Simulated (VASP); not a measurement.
# Gap of BiBrO, level by level, part 4 of 6

Aim: the band gap of BiBrO at many levels of theory on one cell, with the cost of each. LASPH is on for some levels and off for others; the table marks which. The start is a cell from a database of measured crystal structures.

VASP 6.6.1, plane waves and PAW; the level of theory is named at each step.

Still holding for the runs below: Spin-orbit coupling is off here; with elements this heavy it splits and shifts levels by tenths of an eV or more.

So far, least gap on mesh and path (eV): step 2 (bands, level LDA, k 4×4×2) 2.02; step 3 (bands, level PBEsol, k 4×4×2) 2.06; step 4 (bands, level r2SCAN, k 4×4×2) 2.54; step 6 (bands, level AM05, k 4×4×2) 2.13; step 7 (bands, level LAK, k 4×4×2) 2.82.

The database entry behind the starting cell differs from later determinations by our own check (0.1 to 0.3 % short, probably kX units), so it need not match the best structure at ambient conditions.

## Step 8: Starting orbitals for the hybrid

This step: PBEsol; plane waves and PAW (Bi_d, Br, O) (VASP 6.6.1).

A hybrid converges badly from random orbitals, so a cheap semilocal run writes a WAVECAR on the same mesh first.

File INCAR:

```
SYSTEM = BiBrO
PREC = Accurate
ENCUT = 520
EDIFF = 1E-05
NELM = 100
ISMEAR = 0
SIGMA = 0.02
LREAL = .FALSE.
ALGO = Normal
GGA = PS
NBANDS = 34
LORBIT = 11
LWAVE = .TRUE.
LCHARG = .FALSE.
KPAR = 4
NCORE = 2
```

File POSCAR:

```
BiBrO
1.0
    3.9160000000      0.0000000000      0.0000000000
    0.0000000000      3.9160000000      0.0000000000
    0.0000000000      0.0000000000      8.0770000000
Bi Br O
2 2 2
Direct
    0.0000000000      0.5000000000      0.1540000000
    0.5000000000      0.0000000000      0.8460000000
    0.0000000000      0.5000000000      0.6530000000
    0.5000000000      0.0000000000      0.3470000000
    0.0000000000      0.0000000000      0.0000000000
    0.5000000000      0.5000000000      0.0000000000
```

File KPOINTS:

```
Automatic mesh
0
Gamma
4 4 2
0 0 0
```

PAW data sets: Bi_d, Br and O (PBE family, release 64).

Command:

```console
$ mpirun -np 8 vasp_std
```

Numbers of over 12 decimals in the logs are rounded to 6 here.

Output:

```text
[... set-up lines as in an earlier step ...]
 entering main loop
       N       E                     dE             d eps       ncg     rms          rms(c)
DAV:   1     0.650952825633E+03    0.65095E+03   -0.27516E+04   816   0.184E+03
DAV:   2     0.654805974888E+02   -0.58547E+03   -0.57201E+03   864   0.488E+02
DAV:   3    -0.287777490981E+02   -0.94258E+02   -0.91900E+02  1006   0.195E+02
DAV:   4    -0.334597241558E+02   -0.46820E+01   -0.46400E+01   936   0.458E+01
DAV:   5    -0.336148362097E+02   -0.15511E+00   -0.15487E+00  1088   0.882E+00    0.117E+01
DAV:   6    -0.299256772533E+02    0.36892E+01   -0.14834E+01  1222   0.419E+01    0.498E+00
DAV:   7    -0.297979678459E+02    0.12771E+00   -0.30499E+00   864   0.980E+00    0.308E+00
DAV:   8    -0.297909102651E+02    0.70576E-02   -0.65578E-01   948   0.432E+00    0.119E+00
DAV:   9    -0.297763262121E+02    0.14584E-01   -0.74041E-02  1130   0.220E+00    0.465E-01
DAV:  10    -0.297759506356E+02    0.37558E-03   -0.19253E-02  1000   0.111E+00    0.997E-02
DAV:  11    -0.297760055308E+02   -0.54895E-04   -0.13175E-03  1004   0.254E-01    0.438E-02
DAV:  12    -0.297760413406E+02   -0.35810E-04   -0.24988E-04   916   0.839E-02    0.178E-02
DAV:  13    -0.297760381508E+02    0.31899E-05   -0.37714E-05   746   0.496E-02
   1 F= -.29776038E+02 E0= -.29776038E+02  d E =-.282449E-13
 writing wavefunctions
```

Wall time 11 s (8 MPI ranks of Intel Xeon Platinum 8259CL at 2.50GHz (Skylake/Cascade Lake), shared host); peak memory 1.4 GiB.

From OUTCAR (step 8):

```text
   k-points           NKPTS =     12   k-points in BZ     NKDIM =     12   number of bands    NBANDS=     34

   NELECT =      56.0000    total number of electrons

 E-fermi :   4.1353

 k-point     1 :       0.0000    0.0000    0.0000
  band No.  band energies     occupation
    ...
     24       3.0749      2.00000
     25       3.0749      2.00000
     26       3.3448      2.00000
     27       3.3448      2.00000
     28       3.4178      2.00000
     29       6.4195      0.00000
     30       7.3553      0.00000
     31       9.0407      0.00000
     32       9.0407      0.00000
     33      10.7277      0.00000
    ...

  Total        0.0080202      0.0080202      0.2366475      0.0000000      0.0000000      0.0000000
  in kB        0.1037440      0.1037440      3.0610971      0.0000000      0.0000000      0.0000000
  external PRESSURE =       1.0895284 kB  Pullay stress =       0.0000000 kB

 POSITION                                       TOTAL-FORCE (eV/Angst)
 -----------------------------------------------------------------------------------
      0.00000      1.95800      1.24386         0.000000     -0.000000      0.225902
      1.95800      0.00000      6.83314         0.000000     -0.000000     -0.225902
      0.00000      1.95800      5.27428         0.000000     -0.000000      0.131750
      1.95800      0.00000      2.80272         0.000000     -0.000000     -0.131750
      0.00000      0.00000      0.00000         0.000000      0.000000     -0.000000
      1.95800      1.95800      0.00000         0.000000     -0.000000     -0.000000
 -----------------------------------------------------------------------------------
    total drift:                                0.000000      0.000000      0.000000

  FREE ENERGIE OF THE ION-ELECTRON SYSTEM (eV)
  ---------------------------------------------------
  free  energy   TOTEN  =       -29.7760381508 eV

  energy  without entropy=      -29.7760381508  energy(sigma->0) =      -29.77603815

[... 8 parts as in an earlier step ...]

[... 8 further parts left out ...]
```

The gap is read on the k-mesh alone, so it is an upper bound where the band edges lie off the mesh.

A gap read on the k-mesh alone can miss the band edges.

This step gave:

```
SCF cycles                     : 13
bands                          : 34
free energy (TOTEN)            : -29.78 eV
Fermi energy                   : 4.135 eV
pressure                       : 0.1090 GPa
valence top at k               : 0.5, 0, 0.5
gap on the k-mesh              : 2.189 eV
least direct gap on the k-mesh : 2.263 eV
```

Force by atom:

| atom | x (eV/Å) | y (eV/Å) | z (eV/Å) | size |
| --- | --- | --- | --- | --- |
| Bi1 | 0.000 | 0.000 | 0.226 | 0.226 |
| Bi2 | 0.000 | 0.000 | -0.226 | 0.226 |
| Br3 | 0.000 | 0.000 | 0.132 | 0.132 |
| Br4 | 0.000 | 0.000 | -0.132 | 0.132 |
| O5 | 0.000 | 0.000 | 0.000 | 0.000 |
| O6 | 0.000 | 0.000 | 0.000 | 0.000 |

## Step 9: Bands with HSE06, k 4×4×2

This step: HSE06; plane waves and PAW (Bi_d, Br, O) (VASP 6.6.1).

HSE06 mixes in a quarter of exact exchange at short range, at far higher cost; in semiconductors this cures much of the gap error, while metals seldom gain.

File INCAR:

```
SYSTEM = BiBrO
PREC = Accurate
ENCUT = 520
EDIFF = 1E-06
NELM = 100
ISMEAR = 0
SIGMA = 0.02
LREAL = .FALSE.
ALGO = Normal
LHFCALC = .TRUE.
AEXX = 0.25
GGA = PE
HFSCREEN = 0.2
LASPH = .TRUE.
NBANDS = 34
PRECFOCK = Fast
LORBIT = 11
LWAVE = .FALSE.
LCHARG = .FALSE.
KPAR = 4
```

POSCAR is that of step 8.

KPOINTS is that of step 8.

File KPOINTS_OPT:

```
Line mode
6
Line-mode
Reciprocal
  0.00000000   0.00000000   0.00000000 GAMMA
  0.00000000   0.50000000   0.00000000 X

  0.00000000   0.50000000   0.00000000 X
  0.50000000   0.50000000   0.00000000 M

  0.50000000   0.50000000   0.00000000 M
  0.00000000   0.00000000   0.00000000 GAMMA

  0.00000000   0.00000000   0.00000000 GAMMA
  0.00000000   0.00000000   0.50000000 Z

  0.00000000   0.00000000   0.50000000 Z
  0.00000000   0.50000000   0.50000000 R

  0.00000000   0.50000000   0.50000000 R
  0.50000000   0.50000000   0.50000000 A

  0.50000000   0.50000000   0.50000000 A
  0.00000000   0.00000000   0.50000000 Z

  0.00000000   0.50000000   0.00000000 X
  0.00000000   0.50000000   0.50000000 R

  0.50000000   0.50000000   0.00000000 M
  0.50000000   0.50000000   0.50000000 A
```

The WAVECAR or CHGCAR of an earlier step is read.

Command:

```console
$ mpirun -np 8 vasp_std
```

Output:

```text
[banner, memory and clock lines left out]
running    8 mpi-ranks, on    1 nodes
[...]
|                                                                             |
|           W    W    AA    RRRRR   N    N  II  N    N   GGGG   !!!           |
|           W    W   A  A   R    R  NN   N  II  NN   N  G    G  !!!           |
|           W    W  A    A  R    R  N N  N  II  N N  N  G       !!!           |
|           W WW W  AAAAAA  RRRRR   N  N N  II  N  N N  G  GGG   !            |
|           WW  WW  A    A  R   R   N   NN  II  N   NN  G    G                |
|           W    W  A    A  R    R  N    N  II  N    N   GGGG   !!!           |
|                                                                             |
|     For optimal performance we recommend to set                             |
|       NCORE = 2 up to number-of-cores-per-socket                            |
|     NCORE specifies how many cores store one orbital (NPAR=cpu/NCORE).      |
|     This setting can greatly improve the performance of VASP for DFT.       |
[...]
DAV:  10    -0.345372657728E+02   -0.85971E-06   -0.29542E-06   688   0.117E-02
   1 F= -.34537266E+02 E0= -.34537266E+02  d E =-.318524E-11
 Start KPOINTS_OPT (optional k-point list driver)
k-point batch [1-12\54]
       N       E                     dE             ncg
DAV:   1     0.298536598245E+04   -0.11586E+05      816
DAV:   2    -0.464743563036E+04   -0.76328E+04      840
DAV:   3    -0.596146341218E+04   -0.13140E+04      944
DAV:   4    -0.608590257905E+04   -0.12444E+03      922
[...]
DAV:   8    -0.609092021256E+04   -0.90860E-04     1012
DAV:   9    -0.609092021407E+04   -0.15097E-05      678
DAV:  10    -0.609092021418E+04   -0.10500E-06      652
[...]
k-point batch [49-54\54]
       N       E                     dE             ncg
DAV:   1     0.105054851605E+05   -0.10749E+05      408
DAV:   2     0.667798246477E+04   -0.38275E+04      440
DAV:   3     0.610044651764E+04   -0.57754E+03      494
DAV:   4     0.605824305870E+04   -0.42203E+02      472
DAV:   5     0.605684716085E+04   -0.13959E+01      548
DAV:   6     0.605681002973E+04   -0.37131E-01      556
DAV:   7     0.605680924632E+04   -0.78341E-03      556
DAV:   8     0.605680923245E+04   -0.13871E-04      524
DAV:   9     0.605680923222E+04   -0.22538E-06      332
```

The job ended after 21 min (8 MPI ranks; peak memory 3 GiB).

OUTCAR, selected parts (step 9):

```text
 POSITION                                       TOTAL-FORCE (eV/Angst)
 -----------------------------------------------------------------------------------
      0.00000      1.95800      1.24386        -0.000000      0.000000     -0.061034
      1.95800      0.00000      6.83314         0.000000     -0.000000      0.061034
      0.00000      1.95800      5.27428         0.000000     -0.000000      0.151981
      1.95800      0.00000      2.80272        -0.000000      0.000000     -0.151981
      0.00000      0.00000      0.00000         0.000000     -0.000000      0.000000
      1.95800      1.95800      0.00000         0.000000     -0.000000      0.000000
 -----------------------------------------------------------------------------------
    total drift:                                0.000012      0.000010      0.000000

  FREE ENERGIE OF THE ION-ELECTRON SYSTEM (eV)
  ---------------------------------------------------
  free  energy   TOTEN  =       -34.5372657728 eV

  energy  without entropy=      -34.5372657728  energy(sigma->0) =      -34.53726577

[... 1 part as in an earlier step ...]

[... 2 further parts left out ...]
[key lines of the parts left out:]
E-fermi :   3.5394
```

The k-mesh is coarse for exact exchange; levels may shift by about 0.1 eV on a finer one.

The electronic bands at the labelled points (eV, zero at the valence-band top; v1 is the highest filled band, c1 the lowest empty one):

| point | v4 | v3 | v2 | v1 | c1 | c2 | c3 | c4 |
| --- | --- | --- | --- | --- | --- | --- | --- | --- |
| Γ | -1.26 | -0.94 | -0.94 | -0.76 | 3.30 | 4.22 | 6.02 | 6.02 |
| 0.40 of the way | -0.83 | -0.71 | -0.53 | -0.36 | 4.50 | 4.90 | 5.35 | 5.83 |
| X | -0.71 | -0.71 | -0.18 | -0.18 | 5.36 | 5.36 | 5.93 | 5.93 |
| 0.60 of the way | -1.26 | -1.26 | -1.13 | -1.13 | 4.80 | 4.80 | 6.11 | 6.11 |
| M | -1.39 | -1.39 | -0.98 | -0.98 | 4.29 | 4.29 | 6.23 | 6.23 |
| 0.60 of the way | -1.02 | -0.54 | -0.39 | -0.16 | 4.47 | 5.38 | 5.39 | 6.40 |
| Γ | -1.26 | -0.94 | -0.94 | -0.76 | 3.30 | 4.22 | 6.02 | 6.02 |
| 0.40 of the way | -1.32 | -0.81 | -0.81 | -0.57 | 3.20 | 3.97 | 5.95 | 5.95 |
| Z | -1.20 | -0.64 | -0.64 | -0.25 | 3.06 | 3.48 | 5.84 | 5.84 |
| 0.40 of the way | -1.29 | -0.59 | -0.51 | -0.40 | 4.21 | 4.58 | 5.85 | 5.90 |
| R | -0.72 | -0.72 | -0.15 | -0.15 | 5.17 | 5.17 | 5.99 | 5.99 |
| 0.40 of the way | -1.15 | -1.15 | -0.44 | -0.44 | 4.64 | 4.64 | 6.36 | 6.36 |
| A | -1.46 | -1.46 | -1.35 | -1.35 | 5.00 | 5.00 | 6.48 | 6.48 |
| 0.40 of the way | -1.57 | -1.44 | -0.68 | -0.36 | 3.87 | 5.68 | 5.95 | 6.66 |
| Z | -1.20 | -0.64 | -0.64 | -0.25 | 3.06 | 3.48 | 5.84 | 5.84 |
| jump to X | -0.71 | -0.71 | -0.18 | -0.18 | 5.36 | 5.36 | 5.93 | 5.93 |
| 0.60 of the way | -0.71 | -0.71 | -0.16 | -0.16 | 5.23 | 5.23 | 5.97 | 5.97 |
| R | -0.72 | -0.72 | -0.15 | -0.15 | 5.17 | 5.17 | 5.99 | 5.99 |
| jump to M | -1.39 | -1.39 | -0.98 | -0.98 | 4.29 | 4.29 | 6.23 | 6.23 |
| 0.40 of the way | -1.46 | -1.46 | -1.10 | -1.10 | 4.51 | 4.51 | 6.32 | 6.32 |
| A | -1.46 | -1.46 | -1.35 | -1.35 | 5.00 | 5.00 | 6.48 | 6.48 |

Of the projections kept (Bi, Br, O), the largest for each band there; the rest of the weight can lie on other orbitals:

| point | v4 | v3 | v2 | v1 | c1 | c2 | c3 | c4 |
| --- | --- | --- | --- | --- | --- | --- | --- | --- |
| Γ | Br 0.91 | Br 0.88 | Br 0.88 | Br 0.79 | Bi 0.79 | Bi 0.72 | Bi 0.74 | Bi 0.74 |
| X | Br 0.98 | Br 0.98 | Br 0.49 | Br 0.49 | Bi 0.55 | Bi 0.55 | Bi 0.79 | Bi 0.79 |
| M | Br 0.70 | Br 0.70 | Br 0.83 | Br 0.83 | Bi 0.68 | Bi 0.68 | Bi 0.66 | Bi 0.66 |
| Γ | Br 0.91 | Br 0.88 | Br 0.88 | Br 0.79 | Bi 0.79 | Bi 0.72 | Bi 0.74 | Bi 0.74 |
| Z | O 0.69 | Br 0.91 | Br 0.91 | Br 0.87 | Bi 0.78 | Bi 0.86 | Bi 0.78 | Bi 0.78 |
| R | Br 0.98 | Br 0.98 | Br 0.55 | Br 0.55 | Bi 0.58 | Bi 0.58 | Bi 0.78 | Bi 0.78 |

The gap is 3.06 eV, indirect. Against LDA that is +1.04 eV; this run took 19 times the core time, on fewer points of the path.

## Step 10: Bands with HSEsol, k 4×4×2

This step: HSEsol; plane waves and PAW (Bi_d, Br, O) (VASP 6.6.1).

HSEsol is the screened hybrid built on PBEsol.

INCAR: that of step 9 with these lines changed.

```diff
@@ -11,3 +11,3 @@
 AEXX = 0.25
-GGA = PE
+GGA = PS
 HFSCREEN = 0.2
```

POSCAR is that of step 9.

KPOINTS is that of step 9.

KPOINTS_OPT is that of step 9.

Command:

```console
$ mpirun -np 8 vasp_std
```

Output:

```text
[banner, memory and clock lines left out]
running    8 mpi-ranks, on    1 nodes
[...]
[... a notice as in an earlier step ...]

 [... a notice as in an earlier step ...]

 LDA part: xc-table for (Slater+PW92), standard interpolation
 found WAVECAR, reading the header
 POSCAR, INCAR and KPOINTS ok, starting setup
[...]
reading WAVECAR
 the WAVECAR file was read successfully
 initial charge from wavefunction
 entering main loop
       N       E                     dE             d eps       ncg     rms          rms(c)
DAV:   1    -0.360341463405E+02   -0.36034E+02   -0.10204E+00  1026   0.868E+00    0.121E+00
DAV:   2    -0.360412309111E+02   -0.70846E-02   -0.14601E-01   872   0.244E+00    0.848E-01
DAV:   3    -0.360362813523E+02    0.49496E-02   -0.26404E-02  1178   0.104E+00    0.525E-01
DAV:   4    -0.360351376742E+02    0.11437E-02   -0.38245E-03   928   0.402E-01    0.303E-01
[...]
DAV:   8    -0.360347069070E+02    0.87447E-05   -0.17648E-05   932   0.278E-02    0.324E-02
DAV:   9    -0.360347033302E+02    0.35769E-05   -0.57037E-06   782   0.182E-02    0.174E-02
DAV:  10    -0.360347029477E+02    0.38248E-06   -0.12769E-06   520   0.872E-03
   1 F= -.36034703E+02 E0= -.36034703E+02  d E =-.629849E-31
 Start KPOINTS_OPT (optional k-point list driver)
k-point batch [1-12\54]
       N       E                     dE             ncg
DAV:   1     0.291099595618E+04   -0.11661E+05      816
DAV:   2    -0.470489235276E+04   -0.76159E+04      840
DAV:   3    -0.601549050450E+04   -0.13106E+04      944
DAV:   4    -0.614064723140E+04   -0.12516E+03      920
[...]
DAV:   8    -0.614576367584E+04   -0.91433E-04     1012
DAV:   9    -0.614576367755E+04   -0.17109E-05      678
DAV:  10    -0.614576367767E+04   -0.12157E-06      662
[...]
k-point batch [49-54\54]
       N       E                     dE             ncg
DAV:   1     0.104680627931E+05   -0.10787E+05      408
DAV:   2     0.664933566835E+04   -0.38187E+04      440
DAV:   3     0.607278502201E+04   -0.57655E+03      494
DAV:   4     0.603021416983E+04   -0.42571E+02      472
DAV:   5     0.602879504170E+04   -0.14191E+01      548
DAV:   6     0.602875704028E+04   -0.38001E-01      556
DAV:   7     0.602875621747E+04   -0.82281E-03      566
DAV:   8     0.602875620318E+04   -0.14286E-04      508
DAV:   9     0.602875620293E+04   -0.25353E-06      332
```

It took 20 min on 8 MPI ranks; peak memory 3 GiB.

OUTCAR, selected parts (step 10):

```text
 POSITION                                       TOTAL-FORCE (eV/Angst)
 -----------------------------------------------------------------------------------
      0.00000      1.95800      1.24386        -0.000000      0.000000     -0.215134
      1.95800      0.00000      6.83314        -0.000000      0.000000      0.215134
      0.00000      1.95800      5.27428         0.000000      0.000000      0.220405
      1.95800      0.00000      2.80272        -0.000000      0.000000     -0.220405
      0.00000      0.00000      0.00000         0.000000      0.000000      0.000000
      1.95800      1.95800      0.00000         0.000000      0.000000      0.000000
 -----------------------------------------------------------------------------------
    total drift:                                0.000001      0.000004     -0.000001

  FREE ENERGIE OF THE ION-ELECTRON SYSTEM (eV)
  ---------------------------------------------------
  free  energy   TOTEN  =       -36.0347029477 eV

  energy  without entropy=      -36.0347029477  energy(sigma->0) =      -36.03470295

[... 2 parts as in an earlier step ...]

[... 1 further part left out ...]
[key lines of the parts left out:]
E-fermi :   3.5147
```

The electronic bands at the labelled points (eV, zero at the valence-band top; v1 is the highest filled band, c1 the lowest empty one):

| point | v4 | v3 | v2 | v1 | c1 | c2 | c3 | c4 |
| --- | --- | --- | --- | --- | --- | --- | --- | --- |
| Γ | -1.25 | -0.94 | -0.94 | -0.77 | 3.20 | 4.13 | 5.94 | 5.94 |
| 0.40 of the way | -0.83 | -0.73 | -0.52 | -0.35 | 4.42 | 4.81 | 5.26 | 5.75 |
| X | -0.70 | -0.70 | -0.18 | -0.18 | 5.28 | 5.28 | 5.86 | 5.86 |
| 0.60 of the way | -1.26 | -1.26 | -1.13 | -1.13 | 4.73 | 4.73 | 6.03 | 6.03 |
| M | -1.39 | -1.39 | -0.98 | -0.98 | 4.21 | 4.21 | 6.14 | 6.14 |
| 0.60 of the way | -1.02 | -0.55 | -0.38 | -0.15 | 4.38 | 5.29 | 5.31 | 6.33 |
| Γ | -1.25 | -0.94 | -0.94 | -0.77 | 3.20 | 4.13 | 5.94 | 5.94 |
| 0.40 of the way | -1.34 | -0.80 | -0.80 | -0.58 | 3.10 | 3.88 | 5.88 | 5.88 |
| Z | -1.22 | -0.62 | -0.62 | -0.24 | 2.97 | 3.35 | 5.76 | 5.76 |
| 0.40 of the way | -1.29 | -0.58 | -0.51 | -0.41 | 4.12 | 4.48 | 5.77 | 5.83 |
| R | -0.71 | -0.71 | -0.16 | -0.16 | 5.08 | 5.08 | 5.91 | 5.91 |
| 0.40 of the way | -1.15 | -1.15 | -0.44 | -0.44 | 4.56 | 4.56 | 6.29 | 6.29 |
| A | -1.46 | -1.46 | -1.35 | -1.35 | 4.93 | 4.93 | 6.40 | 6.40 |
| 0.40 of the way | -1.57 | -1.45 | -0.68 | -0.35 | 3.78 | 5.60 | 5.89 | 6.59 |
| Z | -1.22 | -0.62 | -0.62 | -0.24 | 2.97 | 3.35 | 5.76 | 5.76 |
| jump to X | -0.70 | -0.70 | -0.18 | -0.18 | 5.28 | 5.28 | 5.86 | 5.86 |
| 0.60 of the way | -0.70 | -0.70 | -0.17 | -0.17 | 5.15 | 5.15 | 5.89 | 5.89 |
| R | -0.71 | -0.71 | -0.16 | -0.16 | 5.08 | 5.08 | 5.91 | 5.91 |
| jump to M | -1.39 | -1.39 | -0.98 | -0.98 | 4.21 | 4.21 | 6.14 | 6.14 |
| 0.40 of the way | -1.46 | -1.46 | -1.10 | -1.10 | 4.43 | 4.43 | 6.23 | 6.23 |
| A | -1.46 | -1.46 | -1.35 | -1.35 | 4.93 | 4.93 | 6.40 | 6.40 |

Of the projections kept (Bi, Br, O), the largest for each band there; the rest of the weight can lie on other orbitals:

| point | v4 | v3 | v2 | v1 | c1 | c2 | c3 | c4 |
| --- | --- | --- | --- | --- | --- | --- | --- | --- |
| Γ | Br 0.91 | Br 0.87 | Br 0.87 | Br 0.79 | Bi 0.78 | Bi 0.71 | Bi 0.73 | Bi 0.73 |
| X | Br 0.98 | Br 0.98 | Br 0.49 | Br 0.49 | Bi 0.54 | Bi 0.54 | Bi 0.78 | Bi 0.78 |
| M | Br 0.70 | Br 0.70 | Br 0.83 | Br 0.83 | Bi 0.67 | Bi 0.67 | Bi 0.66 | Bi 0.66 |
| Γ | Br 0.91 | Br 0.87 | Br 0.87 | Br 0.79 | Bi 0.78 | Bi 0.71 | Bi 0.73 | Bi 0.73 |
| Z | O 0.69 | Br 0.91 | Br 0.91 | Br 0.87 | Bi 0.77 | Bi 0.86 | Bi 0.78 | Bi 0.78 |
| R | Br 0.98 | Br 0.98 | Br 0.55 | Br 0.55 | Bi 0.58 | Bi 0.58 | Bi 0.78 | Bi 0.78 |

The gap is 2.97 eV, indirect. Against LDA that is +0.95 eV; this run took 17 times the core time, on fewer points of the path.

(Part 4 of 6 ends here.)

[Lines on the potential files, build, host, timing and source positions are cut from VASP's logs without a mark.]

[Logs are printed without paths, hosts, clocks, repeated set-up lines and the standing remarks that a program may print on its own settings, such as how far it seeks lower states.]

[Hosts, paths, dates, database ids (printed as entryN), source tags and the programs' standing remarks are cut or masked in the printed files.]

[A measured line is paired with the nearest computed mode of its activity, which favours agreement.]

[In band tables of VASP the shares of atoms and orbitals are scaled to a sum of 1 inside the atoms' spheres.]
